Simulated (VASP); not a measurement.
# YGe2Ru2 (I4/mmm) in VASP: a series of runs, part 2 of 2

VASP 6.6.1.

## 3. Single point, PBEsol (17.83 Å³/atom)

This run uses another cell than the first one, of 17.83 Å³/atom.

Contents of INCAR:

```
SYSTEM = YGe2Ru2
ALGO = Normal ; EDIFF = 1E-6
ENCUT = 500 ; GGA = PS
GGA_COMPAT = .False. ; ISIF = 2
ISMEAR = 0 ; LASPH = .True.
LCHARG = .True. ; LELF = .True.
LREAL = .False. ; LVHAR = .True.
LWAVE = .False. ; NBANDS = 42
NELM = 120 ; PREC = Accurate
SIGMA = 0.1
```

Contents of KPOINTS:

```
k-points
0
Gamma
  12 12 12
  0 0 0
```

Contents of POSCAR:

```
YGe2Ru2
1.0
   -2.1231653885      2.1231653885      4.9454762552
    2.1231653885     -2.1231653885      4.9454762552
    2.1231653885      2.1231653885     -4.9454762552
Y Ge Ru
1 2 2
Direct
    0.0000000000      0.0000000000      0.0000000000
    0.3688829585      0.3688829585      0.0000000000
    0.6311170415      0.6311170415      0.0000000000
    0.7500000000      0.2500000000      0.5000000000
    0.2500000000      0.7500000000      0.5000000000
```

Potentials or basis: VASP PAW PBE potentials, release 64 (Y_sv, Ge_d, Ru_pv).

The run is started by

```
> cat potpaw_PBE.64/Y_sv/POTCAR potpaw_PBE.64/Ge_d/POTCAR potpaw_PBE.64/Ru_pv/POTCAR > POTCAR
> mpirun -np 1 vasp_std > vasp.out
```

OUTCAR:

```text
SYSTEM = YGe2Ru2
   EDIFF = 1E-6
   ENCUT = 500
   GGA = PS
   ISIF = 2
   ISMEAR = 0
   LASPH = .True.
   LREAL = .False.
   NELM = 120
   PREC = Accurate

 ion  position               nearest neighbor table
   1  0.000  0.000  0.000-   4 3.26   5 3.26   4 3.26   5 3.26   4 3.26   5 3.26   4 3.26   5 3.26
                             3 3.27   2 3.27   3 3.27   2 3.27   3 3.27   2 3.27   3 3.27   2 3.27
   2  0.369  0.369  0.000-   4 2.43   5 2.43   5 2.43   4 2.43   3 2.59   1 3.27   1 3.27   1 3.27
                             1 3.27
   3  0.631  0.631  0.000-   5 2.43   4 2.43   4 2.43   5 2.43   2 2.59   1 3.27   1 3.27   1 3.27
                             1 3.27
   4  0.750  0.250  0.500-   2 2.43   3 2.43   2 2.43   3 2.43   5 3.00   5 3.00   5 3.00   5 3.00
                             1 3.26   1 3.26   1 3.26   1 3.26
   5  0.250  0.750  0.500-   2 2.43   3 2.43   2 2.43   3 2.43   4 3.00   4 3.00   4 3.00   4 3.00
                             1 3.26   1 3.26   1 3.26   1 3.26

  LATTYP: Found a body centered tetragonal cell.
 ALAT       =     4.2463307770
 C/A-ratio  =     2.3292939316

  Lattice vectors:

 A1 = (  -2.1231653885,   2.1231653885,   4.9454762552)
 A2 = (   2.1231653885,  -2.1231653885,   4.9454762552)
 A3 = (   2.1231653885,   2.1231653885,  -4.9454762552)

Analysis of symmetry for initial positions (statically):
[... 177 lines left out ...]
  energy without entropy =      -40.30758815  energy(sigma->0) =      -40.31441598

 E-fermi :   7.5493     XC(G=0): -12.0485

 val. band max:        7.5360754540   @ k =  -0.1667   0.1667   0.0000
 cond. band min:       7.5528021003   @ k =  -0.2500   0.2500   0.0000
 fundamental gap:      0.0167266463
 Fermi energy:         7.5492963863

 k-point     1 :       0.0000    0.0000    0.0000
  band No.  band energies     occupation
      1     -35.0839      2.00000
      2     -34.6016      2.00000
      3     -34.6016      2.00000
      4     -34.4244      2.00000
      5     -34.4244      2.00000
      6     -34.3960      2.00000
[... 1069 lines left out ...]
     41      12.2997      0.00000
     42      12.7091      0.00000

 [... further k-points ...]
[... 5 lines left out ...]
  --------------------------------------------------------------------------------------
  -------------------------------------------------------------------------------------
  Total       -2.2129733     -2.2129733     -2.2471911      0.0000000     -0.0000000      0.0000000
  in kB      -39.7604229    -39.7604229    -40.3752137      0.0000000     -0.0000000      0.0000000
  external PRESSURE =     -39.9653532 kB  Pullay stress =       0.0000000 kB

 VOLUME and BASIS-vectors are now :
 -----------------------------------------------------------------------------
  energy-cutoff  :      500.00
  volume of cell :       89.17
      direct lattice vectors                 reciprocal lattice vectors
    -2.123165388  2.123165388  4.945476255     0.000000000  0.235497434  0.101102497
     2.123165388 -2.123165388  4.945476255     0.235497434  0.000000000  0.101102497
     2.123165388  2.123165388 -4.945476255     0.235497434  0.235497434  0.000000000

 POSITION                                       TOTAL-FORCE (eV/Angst)
 -----------------------------------------------------------------------------------
      0.00000      0.00000      0.00000        -0.000000     -0.000000      0.000000
      0.00000      0.00000      3.64860        -0.000000     -0.000000      0.016947
      0.00000      0.00000      6.24235         0.000000      0.000000     -0.016947
      0.00000      2.12317      2.47274        -0.000000     -0.000000      0.000000
      2.12317      0.00000      2.47274        -0.000000     -0.000000      0.000000
 -----------------------------------------------------------------------------------
    total drift:                               -0.000000      0.000000      0.000000

  FREE ENERGIE OF THE ION-ELECTRON SYSTEM (eV)
  ---------------------------------------------------
  free  energy   TOTEN  =       -40.3212438131 eV

  energy  without entropy=      -40.3075881546  energy(sigma->0) =      -40.31441598
```

OSZICAR:

```text
N       E                     dE             d eps       ncg     rms          rms(c)
DAV:   1     0.741552254745E+03    0.74155E+03   -0.33871E+04 18214   0.350E+03
DAV:   2     0.592176383707E+02   -0.68233E+03   -0.66015E+03 13708   0.835E+02
DAV:   3    -0.365993512354E+02   -0.95817E+02   -0.92897E+02 14786   0.200E+02
DAV:   4    -0.423313451839E+02   -0.57320E+01   -0.56601E+01 19564   0.510E+01
DAV:   5    -0.425783422889E+02   -0.24700E+00   -0.24663E+00 19880   0.897E+00    0.286E+01
DAV:   6    -0.407038155582E+02    0.18745E+01   -0.40647E+00 16446   0.111E+01    0.166E+01
DAV:   7    -0.405433961572E+02    0.16042E+00   -0.25580E+00 19264   0.847E+00    0.129E+01
DAV:   8    -0.403325057099E+02    0.21089E+00   -0.12460E+00 16332   0.580E+00    0.590E+00
DAV:   9    -0.403225263816E+02    0.99793E-02   -0.13616E-01 18780   0.248E+00    0.176E+00
DAV:  10    -0.403212670430E+02    0.12593E-02   -0.10061E-02 19190   0.917E-01    0.205E-01
DAV:  11    -0.403212812463E+02   -0.14203E-04   -0.10326E-03 16780   0.230E-01    0.150E-01
DAV:  12    -0.403212452082E+02    0.36038E-04   -0.22375E-04 20492   0.125E-01    0.371E-02
DAV:  13    -0.403212434947E+02    0.17135E-05   -0.14875E-05 15678   0.208E-02    0.102E-02
DAV:  14    -0.403212438131E+02   -0.31842E-06   -0.11460E-06 12136   0.688E-03
   1 F= -.40321244E+02 E0= -.40314416E+02  d E =-.136557E-01
```

stdout:

```text
POSCAR found type information on POSCAR Y GeRu
 POSCAR found :  3 types and       5 ions
 scaLAPACK will be used
 -----------------------------------------------------------------------------
|                                                                             |
|                                                                             |
|     You enforced a specific xc type in the INCAR file but a different       |
|     I HOPE YOU KNOW WHAT YOU ARE DOING!                                     |
|                                                                             |
 -----------------------------------------------------------------------------

 LDA part: xc-table for (Slater+PW92), standard interpolation
 POSCAR, INCAR and KPOINTS ok, starting setup
 FFT: planning ... GRIDC
 FFT: planning ... GRID_SOFT
 FFT: planning ... GRID
 WAVECAR not read
 entering main loop
```

It took 24 min on 1 thread of AMD EPYC 7R43 (Zen 3), shared host; peak memory 0.62 GiB.

What came out:

- Free energy: -40.3212 eV
- Pressure: -4.0 GPa
- Largest force: 0.017 eV/Å
- Band gap on the k mesh: zero (an odd number of electrons rules out a gap without spin polarisation)

Forces on the atoms (eV/Å):
```
Y    0.000  0.000  0.000
Ge   0.000  0.000  0.017
Ge   0.000  0.000 -0.017
Ru   0.000  0.000  0.000
Ru   0.000  0.000  0.000
```

Caveat: the cell stands under tension; the PAW data sets were made with another functional, which shifts forces and pressure a little.

## 4. Single point, PBEsol (18.35 Å³/atom)

This run uses another cell than the first one, of 18.35 Å³/atom.

Contents of INCAR:

```
ALGO = Normal
EDIFF = 1E-6
ENCUT = 500
GGA = PS
GGA_COMPAT = False
ISIF = 2
ISMEAR = 0
LASPH = True
LCHARG = False
LREAL = False
LWAVE = False
NBANDS = 42
NELM = 120
PREC = Accurate
SIGMA = 0.1
```

Contents of KPOINTS:

```
k-points
0
Gamma
  12 12 12
```

Contents of POSCAR:

```
YGe2Ru2
1.0
   -2.1427315262      2.1427315262      4.9969947623
    2.1427315262     -2.1427315262      4.9969947623
    2.1427315262      2.1427315262     -4.9969947623
Y Ge Ru
1 2 2
Direct
    0.0000000000      0.0000000000      0.0000000000
    0.3670281101      0.3670281101      0.0000000000
    0.6329718899      0.6329718899      0.0000000000
    0.7500000000      0.2500000000      0.5000000000
    0.2500000000      0.7500000000      0.5000000000
```

Potentials or basis: VASP PAW PBE potentials, release 64 (Y_sv, Ge_d, Ru_pv).

The run is started by

```
> cat potpaw_PBE.64/Y_sv/POTCAR potpaw_PBE.64/Ge_d/POTCAR potpaw_PBE.64/Ru_pv/POTCAR > POTCAR
> mpirun -np 1 vasp_std > vasp.out
```

OUTCAR:

```text
EDIFF = 1E-6
   ENCUT = 500
   GGA = PS
   ISIF = 2
   ISMEAR = 0
   LASPH = True
   LREAL = False
   NELM = 120
   PREC = Accurate

 ion  position               nearest neighbor table
   1  0.000  0.000  0.000-   4 3.29   5 3.29   4 3.29   5 3.29   4 3.29   5 3.29   4 3.29   5 3.29
                             3 3.31   2 3.31   3 3.31   2 3.31   3 3.31   2 3.31   3 3.31   2 3.31
   2  0.367  0.367  0.000-   4 2.44   5 2.44   5 2.44   4 2.44   3 2.66   1 3.31   1 3.31   1 3.31
                             1 3.31
   3  0.633  0.633  0.000-   5 2.44   4 2.44   4 2.44   5 2.44   2 2.66   1 3.31   1 3.31   1 3.31
                             1 3.31
   4  0.750  0.250  0.500-   2 2.44   3 2.44   2 2.44   3 2.44   5 3.03   5 3.03   5 3.03   5 3.03
                             1 3.29   1 3.29   1 3.29   1 3.29
   5  0.250  0.750  0.500-   2 2.44   3 2.44   2 2.44   3 2.44   4 3.03   4 3.03   4 3.03   4 3.03
                             1 3.29   1 3.29   1 3.29   1 3.29

  LATTYP: Found a body centered tetragonal cell.
 ALAT       =     4.2854630524
 C/A-ratio  =     2.3320675975

  Lattice vectors:

 A1 = (  -2.1427315262,   2.1427315262,   4.9969947623)
[... 179 lines left out ...]
  ---------------------------------------------------
  free energy    TOTEN  =       -40.22888869 eV

  energy without entropy =      -40.21620378  energy(sigma->0) =      -40.22254624

 E-fermi :   7.2557     XC(G=0): -11.8926

 val. band max:        7.2422460936   @ k =   0.3333   0.0833   0.0000
 cond. band min:       7.2594525893   @ k =  -0.0833   0.0833   0.0000
 fundamental gap:      0.0172064956
 Fermi energy:         7.2556637749

 k-point     1 :       0.0000    0.0000    0.0000
  band No.  band energies     occupation
      1     -35.5135      2.00000
      2     -34.8785      2.00000
      3     -34.8785      2.00000
      4     -34.7181      2.00000
      5     -34.7181      2.00000
      6     -34.6739      2.00000
[... 1069 lines left out ...]
     41      11.8203      0.00000
     42      12.2130      0.00000

 [... further k-points ...]
[... 5 lines left out ...]
  --------------------------------------------------------------------------------------
  -------------------------------------------------------------------------------------
  Total       -4.2219991     -4.2219991     -4.2539625      0.0000000      0.0000000     -0.0000000
  in kB      -73.7096444    -73.7096444    -74.2676762      0.0000000      0.0000000     -0.0000000
  external PRESSURE =     -73.8956550 kB  Pullay stress =       0.0000000 kB

 VOLUME and BASIS-vectors are now :
 -----------------------------------------------------------------------------
  energy-cutoff  :      500.00
  volume of cell :       91.77
      direct lattice vectors                 reciprocal lattice vectors
    -2.142731526  2.142731526  4.996994762     0.000000000  0.233347012  0.100060141
     2.142731526 -2.142731526  4.996994762     0.233347012  0.000000000  0.100060141
     2.142731526  2.142731526 -4.996994762     0.233347012  0.233347012  0.000000000

 POSITION                                       TOTAL-FORCE (eV/Angst)
 -----------------------------------------------------------------------------------
      0.00000      0.00000      0.00000        -0.000000     -0.000000     -0.000000
      0.00000      0.00000      3.66808         0.000000      0.000000      0.015697
      0.00000      0.00000      6.32591         0.000000      0.000000     -0.015697
      0.00000      2.14273      2.49850        -0.000000     -0.000000     -0.000000
      2.14273      0.00000      2.49850        -0.000000     -0.000000     -0.000000
 -----------------------------------------------------------------------------------
    total drift:                               -0.000000     -0.000000      0.000000

  FREE ENERGIE OF THE ION-ELECTRON SYSTEM (eV)
  ---------------------------------------------------
  free  energy   TOTEN  =       -40.2288886905 eV

  energy  without entropy=      -40.2162037845  energy(sigma->0) =      -40.22254624
```

Wall time 32 min (1 thread of AMD EPYC 7R43 (Zen 3), shared host); peak memory 0.72 GiB.

What came out:

| Item | Value |
| --- | --- |
| Free energy | -40.2289 eV |
| Pressure | -7.4 GPa |
| Largest force | 0.016 eV/Å |
| Band gap on the k mesh | zero (an odd number of electrons rules out a gap without spin polarisation) |

Forces in eV/Å, atoms in the order of the input:
```
Y    0.000  0.000  0.000
Ge   0.000  0.000  0.016
Ge   0.000  0.000 -0.016
Ru   0.000  0.000  0.000
Ru   0.000  0.000  0.000
```

Levels at points of the mesh, in eV from the Fermi level:
```
           k point  band 29  band 30  band 31  band 32  band 33  band 34  band 35  band 36  band 37  band 38
(0.00, 0.00, 0.00)    -1.62    -0.71    -0.48    -0.39    -0.39    -0.03     0.02     1.17     2.72     3.30
(0.50, 0.00, 0.00)    -1.98    -1.68    -1.53    -1.44    -0.65    -0.23     0.94     2.52     3.01     3.13
(0.50, 0.50, 0.00)    -2.15    -1.91    -1.78    -0.61    -0.50    -0.48    -0.39     1.48     1.67     3.45
(0.50, 0.50, 0.50)    -2.15    -2.03    -0.02     0.26     0.26     1.17     1.28     2.15     2.43     3.13
```

Caveat: the cell stands under tension; the PAW data sets were made with another functional, which shifts forces and pressure a little.

## 5. Relaxation of shape and atoms at fixed volume, PBEsol (17.83 Å³/atom)

This run uses another cell than the first one, of 17.83 Å³/atom.

Contents of INCAR:

```
  ALGO = Normal
  EDIFF = 1E-7
  EDIFFG = -0.01
  ENCUT = 500
  GGA = PS
  GGA_COMPAT = False
  IBRION = 2
  ISIF = 4
  ISMEAR = 0
  LASPH = True
  LCHARG = False
  LREAL = False
  LWAVE = False
  NELM = 120
  NELMIN = 4
  NSW = 50
  PREC = Accurate
  SIGMA = 0.1
```

KPOINTS is that of step 4.

Contents of POSCAR:

```
YGe2Ru2
1.0
   -2.1226085834      2.1226085834      4.9480712014
    2.1226085834     -2.1226085834      4.9480712014
    2.1226085834      2.1226085834     -4.9480712014
Y Ge Ru
1 2 2
Direct
    0.0000000000      0.0000000000      0.0000000000
    0.3706748926      0.3706748926      0.0000000000
    0.6293251074      0.6293251074      0.0000000000
    0.7500000000      0.2500000000      0.5000000000
    0.2500000000      0.7500000000      0.5000000000
```

The run is started by

```
> cat potpaw_PBE.64/Y_sv/POTCAR potpaw_PBE.64/Ge_d/POTCAR potpaw_PBE.64/Ru_pv/POTCAR > POTCAR
> mpirun -np 1 vasp_std > vasp.out
```

Wall time 63 min (1 thread of Oxide Virtual Turin-like, shared host); peak memory 0.65 GiB.

It converged, with:

| Property | Result |
| --- | --- |
| Free energy | -40.3213 eV |
| Energy gained by relaxing | 0.8 meV/atom |
| Ionic steps | 5 |
| Pressure after relaxing | -4.0 GPa |
| Largest force after relaxing | 0.003 eV/Å |
| Band gap on the k mesh | zero (an odd number of electrons rules out a gap without spin polarisation) |

Forces on the atoms (eV/Å):
```
Y    0.000  0.000  0.000
Ge   0.000  0.000 -0.003
Ge   0.000  0.000  0.003
Ru   0.000  0.000  0.000
Ru   0.000  0.000  0.000
```

The path:
| step | energy change (eV) | largest force (eV/Å) | pressure (GPa) | volume (Å³) |
| --- | --- | --- | --- | --- |
| 1 | 0.0000 | 0.2479 | -4.57 | 89.17 |
| 2 | -0.0036 | 0.0404 | -4.13 | 89.17 |
| 3 | -0.0037 | 0.0200 | -4.08 | 89.17 |
| 4 | -0.0039 | 0.0120 | -4.06 | 89.17 |
| 5 | -0.0040 | 0.0034 | -4.04 | 89.17 |

Final structure:
```cif
data_structure
_symmetry_space_group_name_H-M 'P 1'
_symmetry_Int_Tables_number 1
_cell_length_a 5.7860
_cell_length_b 5.7860
_cell_length_c 5.7860
_cell_angle_alpha 136.948
_cell_angle_beta 136.948
_cell_angle_gamma 62.518
_cell_volume 89.17
loop_
_atom_site_label
_atom_site_type_symbol
_atom_site_fract_x
_atom_site_fract_y
_atom_site_fract_z
_atom_site_occupancy
Y1 Y 0.00000 0.00000 0.00000 1
Ge1 Ge 0.36903 0.36903 0.00000 1
Ge2 Ge 0.63097 0.63097 0.00000 1
Ru1 Ru 0.75000 0.25000 0.50000 1
Ru2 Ru 0.25000 0.75000 0.50000 1
```

Levels at points of the mesh, in eV from the Fermi level:
```tsv
k point	band 29	band 30	band 31	band 32	band 33	band 34	band 35	band 36	band 37	band 38
(0.00, 0.00, 0.00)	-1.61	-0.73	-0.52	-0.39	-0.39	-0.04	0.03	1.26	2.78	3.29
(0.50, 0.00, 0.00)	-2.03	-1.72	-1.54	-1.46	-0.70	-0.25	0.92	2.62	3.05	3.25
(0.50, 0.50, 0.00)	-2.21	-1.91	-1.85	-0.63	-0.53	-0.47	-0.38	1.56	1.78	3.55
(0.50, 0.50, 0.50)	-2.19	-2.12	0.03	0.29	0.29	1.26	1.27	2.24	2.47	3.21
```

Caveat: the PAW data sets were made with another functional, which shifts forces and pressure a little.

## 6. The runs side by side

| task | cell | gap on the mesh (eV) | pressure (GPa) | largest force (eV/Å) |
| --- | --- | --- | --- | --- |
| relaxation of shape and atoms at fixed volume | relaxed from a = 5.618 Å, angles 137.0, 137.0, 62.4°, 5 atoms, atomic positions A | none | 10.7 | - |
| single point | a = 5.786 Å, angles 136.9, 136.9, 62.5°, 5 atoms, atomic positions B | none | -4.0 | 0.02 |
| single point | a = 5.844 Å, angles 137.0, 137.0, 62.5°, 5 atoms, atomic positions C | none | -7.4 | 0.02 |
| relaxation of shape and atoms at fixed volume | relaxed from a = 5.787 Å, angles 137.0, 137.0, 62.5°, 5 atoms, atomic positions D | none | -4.0 | - |

Alike in all rows: level PBEsol; potentials or basis VASP PAW PBE potentials, release 64 (Y_sv, Ge_d, Ru_pv); no spin polarisation; k mesh 12 × 12 × 12; cutoff (eV) 500; smearing gaussian 0.1 eV.

Caveats: the PAW data sets were made with another functional, which shifts forces and pressure a little; the cell stands under tension (at least some runs).

Absolute energies hang on the potentials; compare differences alone.
